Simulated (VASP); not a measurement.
# ZrS2 with r2SCAN: from relaxation to properties, part 5 of 5

Aim: relax ZrS2 with r2SCAN, compute its properties on that cell and hold them against experiment. The start is a computed cell from the Materials Project.

VASP 6.6.1; r2SCAN; plane waves and PAW (Zr_sv, S).

So far. Step 12 (Volume scan with r2SCAN (run 6)): The pressure falls from -1.80 to -3.41 GPa. Step 12 (Volume scan with r2SCAN (run 6)): The run ends at a pressure of -3.41 GPa, with forces up to 0.44 eV/Å.

## 13. Volume scan with r2SCAN (run 7)

A prediction first. A parabola through the 6 pressures of evenly scaled cells so far, P = -0.02 -94.0 t +194 t² GPa with t = ln(V/V₁) and V₁ the volume at scale 1, gives -4.84 GPa at t = +0.0583.

File INCAR:

```
SYSTEM = ZrS2
PREC = Accurate
ENCUT = 400
EDIFF = 1E-06
NELM = 100
ISMEAR = 0
SIGMA = 0.05
LREAL = .FALSE.
ALGO = Normal
METAGGA = R2SCAN
LASPH = .TRUE.
NBANDS = 18
LORBIT = 11
LWAVE = .FALSE.
LCHARG = .FALSE.
KPAR = 2
ISIF = 2
```

File POSCAR:

```
ZrS2
1.0
    3.7655258152      0.0000000000      0.0000000000
   -1.8827629076      3.2610410146      0.0000000000
    0.0000000000      0.0000000000      6.1793778928
Zr S
1 2
Direct
    0.0000000000      0.0000000000      0.0000000000
    0.6666666700      0.3333333300      0.7632653342
    0.3333333300      0.6666666700      0.2367346658
```

File KPOINTS:

```
Automatic mesh
0
Gamma
6 6 3
0 0 0
```

The projector-augmented-wave data sets are Zr_sv and S (PBE family, release 64).

On the command line:

```sh
mpirun -np 2 vasp_std
```

What it wrote:

```text
[... set-up lines as in an earlier step ...]
 entering main loop
       N       E                     dE             d eps       ncg     rms          rms(c)
DAV:   1     0.115178611728E+03    0.11518E+03   -0.10429E+04   620   0.102E+03
DAV:   2    -0.453293265244E+02   -0.16051E+03   -0.15808E+03   786   0.262E+02
DAV:   3    -0.542987936189E+02   -0.89695E+01   -0.89323E+01  1068   0.560E+01
DAV:   4    -0.544606854977E+02   -0.16189E+00   -0.16157E+00   900   0.724E+00
[...]
DAV:  12    -0.440894109395E+02   -0.48116E-04   -0.12615E-04   674   0.797E-02    0.354E-02
DAV:  13    -0.440894158127E+02   -0.48732E-05   -0.20330E-05   818   0.276E-02    0.207E-02
DAV:  14    -0.440894167266E+02   -0.91390E-06   -0.47297E-06   728   0.141E-02
   1 F= -.44089417E+02 E0= -.44089417E+02  d E =-.852762E-29
```

It took 51 s on 2 MPI ranks of AMD EPYC 7R43, shared host; peak memory 0.29 GiB; 99 s of CPU time.

Parts of OUTCAR (step 13):

```text
  Total       -2.4769020     -2.4769020     -1.9638681      0.0000000      0.0000000     -0.0000000
  in kB      -52.2989246    -52.2989246    -41.4663928      0.0000000      0.0000000     -0.0000000
  external PRESSURE =     -48.6880807 kB  Pullay stress =       0.0000000 kB

 POSITION                                       TOTAL-FORCE (eV/Angst)
 -----------------------------------------------------------------------------------
      0.00000      0.00000      0.00000        -0.000000      0.000000      0.000000
      1.88276      1.08701      4.71650         0.000000     -0.000000      0.639775
     -0.00000      2.17403      1.46287         0.000000      0.000000     -0.639775
 -----------------------------------------------------------------------------------
    total drift:                                0.000000      0.000000      0.000000

  FREE ENERGIE OF THE ION-ELECTRON SYSTEM (eV)
  ---------------------------------------------------
  free  energy   TOTEN  =       -44.0894167266 eV

  energy  without entropy=      -44.0894167266  energy(sigma->0) =      -44.08941673

[... 1 part as in an earlier step ...]

[... 2 further parts left out ...]
[key lines of the parts left out:]
E-fermi :   3.6401
```

The pressure falls from -3.41 to -4.87 GPa. The parabola predicted -4.84 GPa, +0.03 GPa off.

## 14. Side by side

Times are for 2 MPI ranks of AMD EPYC 7R43, shared host. Results by setting:

```csv
no.,volume scale,energy above the lowest point (meV/atom),pressure (GPa),gap on the k-mesh (eV),time,memory (GiB)
1,0.94,28.51,6.540,1.415,39 s,0.25
2,0.96,12.38,4.132,1.428,44 s,0.25
3,0.98,3.1,1.953,1.438,43 s,0.25
4,1,0,-0.01907,1.447,41 s,0.25
5,1.02,2.5,-1.801,1.454,39 s,0.25
6,1.04,10.05,-3.413,1.460,40 s,0.26
7,1.06,22.18,-4.869,1.461,51 s,0.29
```

## 15. Fit for r2SCAN

This step: Birch-Murnaghan fit, r2SCAN; plane waves and PAW (VASP 6.6.1).

Derived from the runs above.

This step gave:

* pressure derivative of the bulk modulus: 4.040
* r.m.s. error of the fit: 2.70e-6 eV/atom
* minimum inside the sampled range: yes
* bulk modulus: 93.49 GPa
* equilibrium volume of the fit: 23.88 Å³/atom

Energy above the fitted minimum against volume:

```csv
volume (Å³/atom),energy above the fitted minimum (eV/atom)
22.43,0.0285
22.91,0.0124
23.38,0.00310
23.86,-7.5e-7
24.34,0.00250
24.82,0.0101
25.29,0.0222
```

The fitted volume lies +0.07 % from the relaxed one. The atoms bear forces along the scan, since they were held; freeing them would lower the modulus.

## 16. What came out

| Property | Result |
| --- | --- |
| relaxed volume | 23.86 Å³/atom |
| relaxed conventional cell a, b, c | 3.693, 3.693, 6.061 Å; angles 90.0, 90.0, 120.0° |
| space group after relaxing, within 0.02 Å | P-3m1 (No. 164) |
| band gap | 1.35 eV, indirect (least direct gap of that run 1.97 eV) |
| gap among the points of the DOS mesh alone, an upper bound | 1.39 eV |
| highest zone-centre mode | 327 cm⁻¹ |
| bulk modulus from the fit | 93.5 GPa |
| volume from the fit | 23.9 Å³/atom |

**Reading.** With r2SCAN, ZrS2 relaxes to 23.86 Å³/atom in space group P-3m1 (held by the symmetry of the run), has an indirect gap of 1.35 eV and has a bulk modulus of 93.5 GPa at fixed shape and positions, an upper bound. Bands along the symmetry lines (r2SCAN): The path shows an indirect gap of 1.35 eV (valence top between K and Γ, conduction bottom at L). The least direct gap is 1.97 eV. Zone-centre phonons (r2SCAN): The highest mode in this list at Γ, 326.8 cm⁻¹, has its largest share on S (59 % of the kinetic energy). Semilocal functionals usually underestimate gaps. Spin-orbit coupling is left out; it would split some degenerate bands. Modes at Γ alone can't show that the crystal is stable at other wave vectors, and the LO-TO splitting is not included. The bonds form layers, and without a dispersion term the spacing between them, and what depends on it, is unreliable. No search among competing phases was made, and a listed structure need not be the one stable at ambient conditions. All values are for a static lattice at zero temperature.

Comparison with the measured values:

```
                           quantity  measured           r2SCAN
             lattice constant a (Å)     3.663   3.693 (+0.8 %)
             lattice constant c (Å)     5.821   6.061 (+4.1 %)
          band gap (least gap) (eV)      1.68  1.35 (-0.33 eV)
     Raman mode, Eg in-plane (cm⁻¹)     248.8     254 (+2.0 %)
Raman mode, A1g out-of-plane (cm⁻¹)     332.7     317 (-4.8 %)
```

Measured values from arxiv:2212.01429 (2022), arxiv:2210.12074 (2022) and pmc:11193816 (2024).

How well it matches: The lattice constant a is off by +0.8 %: fair agreement. The lattice constant c is off by +4.1 %: a clear miss. The band gap is off by -0.33 eV: fair agreement. Local and semilocal functionals usually give gaps below the measured ones. Zero-point and thermal motion shift the measured gap. The Raman mode is off by +2.0 %: good agreement. The Raman mode is off by -4.8 %: fair agreement. The grades are ours: good and fair within 0.7 and 1.5 % for the lattice constant a, 0.8 and 2 % for the lattice constant c and 3 and 7 % for the Raman mode. Zero-point motion and thermal expansion are not in the computed lattice constants and Raman mode. As a rule both would widen the computed cell, so the excess over experiment is if anything larger than shown.

[Lines on the potential files, build, host, timing and source positions are cut from VASP's logs without a mark.]

[Logs are printed without paths, hosts, clocks, repeated set-up lines and the standing remarks that a program may print on its own settings, such as how far it seeks lower states.]

[Hosts, paths, dates, database ids (printed as entryN), source tags and the programs' standing remarks are cut or masked in the printed files.]

[A measured line is paired with the nearest computed mode of its activity, which favours agreement.]

[In band tables of VASP the shares of atoms and orbitals are scaled to a sum of 1 inside the atoms' spheres.]
